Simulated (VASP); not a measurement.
Set up this calculation in VASP 6.6.1, as the native input.

```yaml
Task: single point
Functional: LDA
Potentials_or_basis: VASP PAW LDA potentials, release 64 (Sc_sv, O, F)
Cutoff: 520 eV
k_mesh: 4 × 4 × 3
Occupations: gaussian, width 0.01 eV
Spin: no spin polarisation
Dipole_correction: no
Further_INCAR_settings: ALGO = Normal; EDIFF = 1e-06; NBANDS = 33
```

The structure of ScOF lies in POSCAR:

```
ScOF
1.0
    3.6275200000      0.0000000000      0.0000000000
    0.0000000000      3.6275200000      0.0000000000
    0.0000000000      0.0000000000      5.1721960000
Sc O F
2 2 2
Direct
    0.5000000000      0.0000000000      0.7058540000
    0.0000000000      0.5000000000      0.2941460000
    0.0000000000      0.0000000000      0.5000000000
    0.5000000000      0.5000000000      0.5000000000
    0.5000000000      0.5000000000      0.0000000000
    0.0000000000      0.0100000000      0.0000000000
```

The cell comes from a database or a generator and needn't be the stable form of this composition.

These files were run (other wordings do the same):

INCAR

```
PREC = Accurate
ENCUT = 520
EDIFF = 1E-6
ISMEAR = 0
SIGMA = 0.01
LREAL = False
LASPH = True
NELM = 80
ALGO = Normal
ISIF = 2
LWAVE = False
LCHARG = False
GGA = CA
NBANDS = 33
```

KPOINTS

```
regular mesh
0
Gamma
  4 4 3
```

Potentials or basis: VASP PAW LDA potentials, release 64 (Sc_sv, O, F).

Launch:

```console
$ cat potpaw_LDA.64/Sc_sv/POTCAR potpaw_LDA.64/O/POTCAR potpaw_LDA.64/F/POTCAR > POTCAR
$ mpirun -np 1 vasp_std > vasp.out
```

Results of the run:

The pressure is -11.1 GPa and the largest force is 0.134 eV/Å. The band gap on the k mesh is 4.24 eV, indirect (least direct gap 4.46 eV).

Caveat: the k mesh is coarse (spacing up to 0.43 Å⁻¹), so the values aren't converged; an odd mesh through Γ misses points on the zone boundary, where band edges often lie.

Wall time 42 s on 1 thread of Intel(R) Xeon(R) Platinum 8488C (Sapphire Rapids), on a shared host, peak memory 0.18 GiB.
